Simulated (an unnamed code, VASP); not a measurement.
**CsH: VASP beside the unnamed code**

Wanted: the spread between two codes on one cell, functional and k mesh. The cell comes out of the VASP series on this material, whose earlier steps may have relaxed, scaled or displaced it; both programs get it as it stands.

Main program and level: unnamed code; plane waves, with VASP 6.6.1 beside it; relaxation of cell and atoms at LDA.

## (1) The structure

It takes space group Fm-3m (No. 225, cubic). The conventional cell has a = 6.106 Å, b = 6.106 Å, c = 6.106 Å, α = 90.00°, β = 90.00°, γ = 90.00°. Cs has 6 H at 3.05 Å nearest. Nearest to H lie 6 Cs at 3.05 Å. Farther neighbours are not listed.

## (2) the unnamed code: relaxation of cell and atoms, LDA

The unnamed code runs on its default PAW (the set named soft_2) files.

The relaxed volume is the usual yardstick between codes: its relative difference is about their pressure difference at one cell divided by the bulk modulus.

The input, input.yaml:

```yaml
crystal:
  lattice:
    - [0.0, 3.0530456496, 3.0530456496]
    - [3.0530456496, 0.0, 3.0530456496]
    - [3.0530456496, 3.0530456496, 0.0]
  atoms:
    - { symbol: Cs, position: [0.0, 0.0, 0.0] }
    - { symbol: H, position: [0.5, 0.5, 0.5] }
hamiltonian:
  xc: lda
  pseudopotentials: { kind: paw }
kpoints:
  mp_grid: { grid: [6, 6, 6] }
scf:
  occupations: { method: gaussian, width: 0.03 }
relax:
  f_tol: 0.01
  max_steps: 60
  cell: { stress_tol: 0.05 }
output:
  forces: true
  stress: true
```

Started as:

```bash
dft run input.yaml --threads 4 --pin off --max-ram 9216MiB --backend cpu --events-out ev --progress --plain --runs-dir out
```

Numbers of over 12 decimals in the logs are rounded to 6 here.

Output:

```text
Engine: dft, aarch64-unknown-linux-gnu
Pseudopotentials: kind: paw
Pseudopotential: Cs, paw, valence charge 9, recommended cutoff 420 eV (normal), Cs.paw
Pseudopotential: H, paw, valence charge 1, recommended cutoff 420 eV (normal), H.paw
Functional definition: SPW92
  exchange = slater_x
  correlation = pw_c
Crystal: 2 atoms, lattice volume = 56.915 Å³
Basis set: ecut = 420 eV, 1139 PW (Γ)
Bands: 9, of which v1, the nominal top of the filled ones, is band 5 counted from 1 (4 counted from 0)
Symmetry: 48 space group operations
Space group: Fm-3m (ITA 225), of the structure as read, at distance tolerance 3.8e-5 Å
k-points: 16 of 216
Non-local potential: Cs, projectors of the file, l = 0: 3, l = 1: 2, l = 2: 2, l = 3: 2
Non-local potential: H, projectors of the file, l = 0: 2, l = 1: 1
PAW form: soft (Blöchl's): semilocal exchange-correlation on the pseudo side does not see the compensation charge
PAW frozen core: Cs, regenerated for the run's functional, and the local potential with it (the file was generated under x = pbe(κ = 0.804, μ = 0.219515), c = pbe(β = 0.066725))
PAW one-centre angular grid: Cs, 194 points (default); XC on 64 Gauss nodes
PAW one-centre angular grid: H, 110 points (default); XC on 64 Gauss nodes
Initial density: superposition of atomic densities (neutral atoms: chi_scale 0, normalization atom), corrected by the library's trained network
Initial wavefunctions: pseudopotential atomic-orbital guess
Functional: x = slater, c = lda
SCF iter   1: F=—  HF=-5520.939492 eV  |F-HF|=—  |Δ(HF+E_count)|=         —  Δρ=8.07e-3  dr2=3.76e-2  ethr=1.77e-3  ⟨swp⟩=6.4  Hψ=1200  notcnv=0
preconditioner: auto → none  [insulator: Δε(μ)=1.552 eV  Ē_g=11.402 eV  σ=0.030 eV  W_gap=1.00  n_scr=8 (ndim 8)  ℏωp=13.9 eV  f_vac=0.009  D(μ)=0.00/eV (n_scr^D=0)  ε∞_Penn≈2.5]
SCF iter   2: F=—  HF=-5520.926719 eV  |F-HF|=—  |Δ(HF+E_count)|=   1.28e-2  Δρ=1.79e-3  dr2=1.51e-3  ethr=3.76e-4  ⟨swp⟩=2.0  Hψ=328  notcnv=0
SCF iter   3: F=—  HF=-5520.926339 eV  |F-HF|=—  |Δ(HF+E_count)|=   3.80e-4  Δρ=5.67e-4  dr2=1.25e-4  ethr=1.51e-5  ⟨swp⟩=1.3  Hψ=149  notcnv=0
SCF iter   4: F=—  HF=-5520.926313 eV  |F-HF|=—  |Δ(HF+E_count)|=   2.65e-5  Δρ=7.53e-5  dr2=1.56e-6  ethr=1.25e-6  ⟨swp⟩=1.4  Hψ=167  notcnv=0
SCF iter   5: F=—  HF=-5520.926313 eV  |F-HF|=—  |Δ(HF+E_count)|=   7.65e-8  Δρ=3.37e-6  dr2=4.83e-9  ethr=1.56e-8  ⟨swp⟩=2.5  Hψ=217  notcnv=0
SCF iter   6: F=-5520.926313 eV  HF=-5520.926313 eV  |F-HF|=1.03e-10  |Δ(HF+E_count)|=   1.02e-9  Δρ=1.09e-6  dr2=3.42e-10  ethr=4.83e-11  ⟨swp⟩=2.1  Hψ=483  notcnv=0
SCF 1 converged in 6 iterations: F = -5520.926313 eV  dr2 = 3.42e-10
  greatest PAW one-centre occupation: 0.929 electrons in one spin orbital (limit 2), on the Cs atom at site 0 (counted from 0), in its partial waves of l = 0
relax step   1: F+E_penalty+E_count = -5520.92631302 eV  Δ(F+E_penalty+E_count) = +0.000e0 eV  max|allowed force component| = 3.648e-30 eV/Å  Δτ_max = 0.0000 Å  P = -0.050 GPa  Ω = 56.915 Å³  (6 SCF iters, dr2 threshold 1.00e-7 eV, accepted)
[...]
relax step   2: F+E_penalty+E_count = -5520.92636580 eV  Δ(F+E_penalty+E_count) = -5.278e-5 eV  max|allowed force component| = 3.451e-31 eV/Å  Δτ_max = 0.0000 Å  P = -0.022 GPa  Ω = 56.780 Å³  energy of the carried Pulay correction = +2.227e-5 eV  (4 SCF iters, dr2 threshold 6.34e-9 eV, accepted)
[...]
relax step   3: F+E_penalty+E_count = -5520.92634943 eV  Δ(F+E_penalty+E_count) = +1.638e-5 eV  max|allowed force component| = 4.766e-31 eV/Å  Δτ_max = 0.0000 Å  P = -0.022 GPa  Ω = 56.780 Å³  stress off target by 2.22e-2 GPa  SCF on the basis re-selected at this cell (its energy is not comparable with the rows above)  (4 SCF iters)
basis re-selected at this cell: Δ(F+E_penalty+E_count) = +1.638e-5 eV, ΔP = -0.000 GPa vs the last step (what re-selecting the basis moved, of the pressure what is left beyond the Pulay correction that the steps carried, after the strain that the cell walked since its last selection, with what the two solves' SCF thresholds leave and, on support functions, any second-order correction that the steps lacked; it is no m [...]
SCF converged after 4 iterations
Free energy (F): -5520.926349 eV
Harris-Foulkes:  -5520.926349 eV  (|F-HF|=4.55e-12)
Internal energy: -5520.926349 eV  (E = F + TS)
E sigma→0 (E₀):  -5520.926349 eV
Fermi energy:    5.107642 eV
--- Per-component energies (eV) ---
  E_band       = -52.478542
  E_kinetic    = 155.795152
  E_local      = -237.727525  (includes V_loc(G=0)·N_el)
  E_nonlocal   = 33.858687
  E_hartree    = 78.875393
  E_xc         = -181.886125
  E_vxc        = -138.461690  (∫ρ·V_xc dr)
  E_paw        = -4903.311842  (= ΣΔE_a)
  E_vpaw       = -23.692901  (= ΣTr[D̂ρ^β])
  E_aug_tail   = -0.001063  (compensation charges beyond the density's cutoff)
  E_ewald      = -466.799582
  E_core_change = 0.270556  (= ΣΔE_core)
  E_smearing   = -0.000000  (= −TS)
  E_closure    = -0.000000  (closes the sum)
  Σ components = -5520.926349   (vs F -5520.926349, Δ=0.00e0)
--- Forces (eV/Å), atoms counted from 1 ---
  atom   1  Cs     0.00000000     0.00000000     0.00000000
  atom   2  H      0.00000000    -0.00000000    -0.00000000
  max |Σ_I F_I| component: 8.87e-31 eV/Å
--- Stress (GPa, compression-positive) ---
       -0.022203      -0.000000      -0.000000
       -0.000000      -0.022203       0.000000
       -0.000000       0.000000      -0.022203
  P = ⅓ Tr σ = -0.0222 GPa (-0.222 kbar)
--- Relaxed structure (2 steps of the walk, 2 accepted, 1 SCFs on fresh bases) ---
  F+E_penalty+E_count = -5520.92634943 eV   max|allowed force component| = 4.766e-31 eV/Å   (the final SCF, on the basis selected at the relaxed cell)
  cell:  # Å, volume = 56.7802 Å³
    - [0, 3.050626, 3.050626]
    - [3.050626, 0, 3.050626]
    - [3.050626, 3.050626, 0]
  atoms:
    - { symbol: Cs, position: [0, 0, 0] }
    - { symbol: H, position: [0.5, 0.5, 0.5] }
```

Elapsed: 0.62 s, on 4 threads of Arm Neoverse V2, shared host; peak memory 0.3 GiB; 1.7 s of CPU time.

## (3) VASP: relaxation of cell and atoms, LDA

The same cell, functional (in two slightly different forms), mesh and smearing now go to VASP, with its own data sets and cutoff.

Lines of VASP's logs that name or quote its potential files are left out.

The input, INCAR:

```
SYSTEM = CsH
PREC = Accurate
ENCUT = 450
EDIFF = 1E-06
NELM = 100
ISMEAR = 0
SIGMA = 0.03
LREAL = .FALSE.
ALGO = Normal
GGA = CA
NBANDS = 11
LORBIT = 11
LWAVE = .FALSE.
LCHARG = .FALSE.
KPAR = 4
IBRION = 2
NSW = 50
ISIF = 3
EDIFFG = -0.006
```

The input, POSCAR:

```
CsH
1.0
    0.0000000000      3.0530456496      3.0530456496
    3.0530456496      0.0000000000      3.0530456496
    3.0530456496      3.0530456496      0.0000000000
Cs H
1 1
Direct
    0.0000000000      0.0000000000      0.0000000000
    0.5000000000      0.5000000000      0.5000000000
```

The input, KPOINTS:

```
Automatic mesh
0
Gamma
6 6 6
0 0 0
```

The projector-augmented-wave data sets are Cs_sv and H (LDA family, release 64).

Started as:

```bash
mpirun -np 4 vasp_std
```

Output:

```text
[banner, memory and clock lines left out]
running    4 mpi-ranks, on    1 nodes
 distrk:  each k-point on    1 cores,    4 groups
 distr:  one band on    1 cores,    1 groups

 POSCAR found type information on POSCAR CsH
 POSCAR found :  2 types and       2 ions
 LDA part: xc-table for (Slater(with rela. corr.)+CA(PZ))
 , standard interpolation
 POSCAR, INCAR and KPOINTS ok, starting setup
 FFT: planning ... GRIDC
 FFT: planning ... GRID_SOFT
 FFT: planning ... GRID
 WAVECAR not read
 entering main loop
       N       E                     dE             d eps       ncg     rms          rms(c)
DAV:   1     0.403900591611E+02    0.40390E+02   -0.40421E+03   352   0.689E+02
DAV:   2    -0.304452591791E+01   -0.43435E+02   -0.41146E+02   437   0.116E+02
DAV:   3    -0.573413815327E+01   -0.26896E+01   -0.26860E+01   438   0.320E+01
DAV:   4    -0.575337545304E+01   -0.19237E-01   -0.19236E-01   373   0.309E+00
DAV:   5    -0.575345272191E+01   -0.77269E-04   -0.77268E-04   445   0.210E-01    0.364E+00
DAV:   6    -0.507143692281E+01    0.68202E+00   -0.52611E-01   384   0.325E+00    0.153E+00
DAV:   7    -0.491703278937E+01    0.15440E+00   -0.53297E-01   381   0.283E+00    0.568E-01
DAV:   8    -0.492696913811E+01   -0.99363E-02   -0.54778E-02   376   0.114E+00    0.266E-01
DAV:   9    -0.492230735365E+01    0.46618E-02   -0.87083E-03   394   0.443E-01    0.311E-02
DAV:  10    -0.492247762402E+01   -0.17027E-03   -0.18328E-03   382   0.166E-01    0.427E-02
DAV:  11    -0.492242469574E+01    0.52928E-04   -0.17050E-04   379   0.545E-02    0.582E-03
DAV:  12    -0.492242579073E+01   -0.10950E-05   -0.12068E-05   391   0.177E-02    0.108E-03
DAV:  13    -0.492242585256E+01   -0.61828E-07   -0.58345E-07   221   0.383E-03
   1 F= -.49224259E+01 E0= -.49224259E+01  d E =-.492243E+01
 curvature:   0.00 expect dE= 0.000E+00 dE for cont linesearch  0.000E+00
 trial: gam= 0.00000 g(F)=  0.110E-64 g(S)=  0.180E-04 ort = 0.000E+00 (trialstep = 0.100E+01)
 search vector abs. value=  0.180E-04
 bond charge predicted
       N       E                     dE             d eps       ncg     rms          rms(c)
DAV:   1    -0.492251048822E+01   -0.84697E-04   -0.14478E-03   361   0.198E-01    0.350E-02
DAV:   2    -0.492245519971E+01    0.55289E-04   -0.75216E-05   358   0.450E-02    0.161E-02
DAV:   3    -0.492244010255E+01    0.15097E-04   -0.54065E-05   364   0.372E-02    0.337E-03
DAV:   4    -0.492243987496E+01    0.22759E-06   -0.34637E-07   221   0.447E-03
   2 F= -.49224399E+01 E0= -.49224399E+01  d E =-.140224E-04
 trial-energy change:   -0.000014  1 .order   -0.000015   -0.000018   -0.000012
 step:   3.0617(harm=  3.0617)  dis= 0.00000  next Energy=    -4.922453 (dE=-0.276E-04)
 reached required accuracy - stopping structural energy minimisation
```

Hardware: 4 MPI ranks of AMD EPYC 7R43 (Zen 3), shared host.

OUTCAR, selected parts (step 3):

```text
ion  position               nearest neighbor table
   1  0.000  0.000  0.000-
   2  0.500  0.500  0.500-

  LATTYP: Found a face centered cubic cell.
 ALAT       =     6.1060912992

 Subroutine GETGRP returns: Found 48 space group operations
 (whereof 48 operations were pure point group operations)

The static configuration has the point symmetry O_h .

 Found     16 irreducible k-points:

   k-points           NKPTS =     16   k-points in BZ     NKDIM =     16   number of bands    NBANDS=     11

   dimension x,y,z NGX =    30 NGY =   30 NGZ =   30
   dimension x,y,z NGXF=    60 NGYF=   60 NGZF=   60

   ENCUT  =  450.0 eV  33.07 Ry    5.75 a.u.   7.47  7.47  7.47*2*pi/ulx,y,z

   NELECT =      10.0000    total number of electrons

 k-points in reciprocal lattice and weights: Automatic mesh
   0.00000000  0.00000000  0.00000000       0.005
   0.16666667  0.00000000  0.00000000       0.037
   0.33333333  0.00000000  0.00000000       0.037
   0.50000000  0.00000000  0.00000000       0.019
   0.16666667  0.16666667  0.00000000       0.028
   0.33333333  0.16666667  0.00000000       0.111
   0.50000000  0.16666667  0.00000000       0.111
  -0.33333333  0.16666667  0.00000000       0.111
  -0.16666667  0.16666667  0.00000000       0.056
[...]
-0.33333333  0.33333333  0.16666667       0.111
  -0.33333333  0.50000000  0.16666667       0.056

 average (electrostatic) potential at core
       1 -49.1726       2 -32.2651

 E-fermi :   0.9206

 k-point     1 :       0.0000    0.0000    0.0000
  band No.  band energies     occupation
      1     -20.8265      2.00000
      2      -7.1084      2.00000
      3      -7.1084      2.00000
      4      -7.1084      2.00000
      5      -1.4321      2.00000
      6       5.6702      0.00000
      7       5.6702      0.00000
      8       5.6702      0.00000
      9       6.8531      0.00000
     10       7.7434      0.00000
    ...

 k-point     2 :       0.1667    0.0000    0.0000
  band No.  band energies     occupation
      1     -20.7934      2.00000
      2      -7.4756      2.00000
      3      -7.1435      2.00000
      4      -7.1435      2.00000
      5      -0.9039      2.00000
      6       4.7819      0.00000
      7       5.8474      0.00000
      8       5.8474      0.00000
      9       6.5146      0.00000
     10       7.2515      0.00000
    ...

 k-point     3 :       0.3333    0.0000    0.0000
  band No.  band energies     occupation
      1     -20.7259      2.00000
      2      -8.0909      2.00000
      3      -7.2115      2.00000
      4      -7.2115      2.00000
      5       0.1158      2.00000
      6       3.2745      0.00000
      7       5.4659      0.00000
      8       5.4659      0.00000
      9       7.0872      0.00000
     10       8.0928      0.00000
    ...

  Total       -0.0106272     -0.0106272     -0.0106272     -0.0000000     -0.0000000      0.0000000
  in kB       -0.2994993     -0.2994993     -0.2994993     -0.0000000     -0.0000000      0.0000000
  external PRESSURE =      -0.2994993 kB  Pullay stress =       0.0000000 kB

  energy-cutoff  :      450.00
  volume of cell :       56.85
      direct lattice vectors                 reciprocal lattice vectors
    -0.000000000  3.051883418  3.051883418    -0.163833257  0.163833257  0.163833257
     3.051883418 -0.000000000  3.051883418     0.163833257 -0.163833257  0.163833257
     3.051883418  3.051883418  0.000000000     0.163833257  0.163833257 -0.163833257

 POSITION                                       TOTAL-FORCE (eV/Angst)
 -----------------------------------------------------------------------------------
      3.05188     -0.00000      3.05188        -0.000000      0.000000     -0.000000
      3.05188      3.05188      3.05188         0.000000     -0.000000      0.000000
 -----------------------------------------------------------------------------------
    total drift:                                0.000000      0.000000      0.000000

  FREE ENERGIE OF THE ION-ELECTRON SYSTEM (eV)
  ---------------------------------------------------
  free  energy   TOTEN  =        -4.9224398750 eV

  energy  without entropy=       -4.9224398750  energy(sigma->0) =       -4.92243987

 reached required accuracy - stopping structural energy minimisation

 total charge
# of ion       s       p       d       tot
------------------------------------------
    1        1.841   4.668   0.049   6.558
    2        0.478   0.001   0.000   0.478
--------------------------------------------------
tot          2.319   4.668   0.049   7.036

[... 3 further parts left out ...]
```

CONTCAR:

```
CsH
   1.00000000000000
    -0.0000000000000000    3.0518834175631611    3.0518834175631611
     3.0518834175631611   -0.0000000000000000    3.0518834175631611
     3.0518834175631611    3.0518834175631611    0.0000000000000000
  Cs              H
     1     1
Direct
     0.0000000000000000    1.0000000000000000    0.0000000000000000
     0.5000000000000000    0.5000000000000000    0.5000000000000000
```

## (4) Differences

Known differences besides the PAW data sets themselves: the two LDA forms differ slightly; both relaxations stop at a tolerance, which leaves soft axes loose, and VASP keeps its plane-wave basis; the cutoff is 420 eV in the unnamed code and 450 eV in VASP; the unnamed code makes its cores anew for this functional, VASP keeps those of its LDA data sets; the unnamed code adds a Pulay correction to the stress that steers its cell, VASP none. Total energies have different zeros and are not compared.

Both answers:

| quantity | unnamed code | VASP | difference |
| --- | --- | --- | --- |
| volume (Å³) | 56.78 | 56.85 | -0.12 % |
| edge a after relaxation, in the typed setting (Å) | 4.314 | 4.316 | -0.04 % |

The walks stopped with -0.02 GPa left in the unnamed code and -0.03 GPa in VASP; each walk ends within a tolerance, so the volume difference is uncertain by about these residues over the bulk modulus, most in soft cells.

## (5) Summary of results

```
difference in volume (relaxation of cell and atoms, LDA) : -0.12 %
```

What this shows: The difference in volume is -0.12 % (relaxation of cell and atoms, LDA), within the 1.2 % picked in this series as the mark of a large difference, as far as the stopping tolerances let one tell. How closely two codes agree says nothing of how well the functional describes the real material.

[Lines on the potential files, build, host, timing and source positions are cut from VASP's logs without a mark.]

[Logs are printed without paths, hosts, clocks, repeated set-up lines and the standing remarks that a program may print on its own settings, such as how far it seeks lower states.]

[Hosts, paths, dates, database ids (printed as entryN), source tags and the programs' standing remarks are cut or masked in the printed files.]
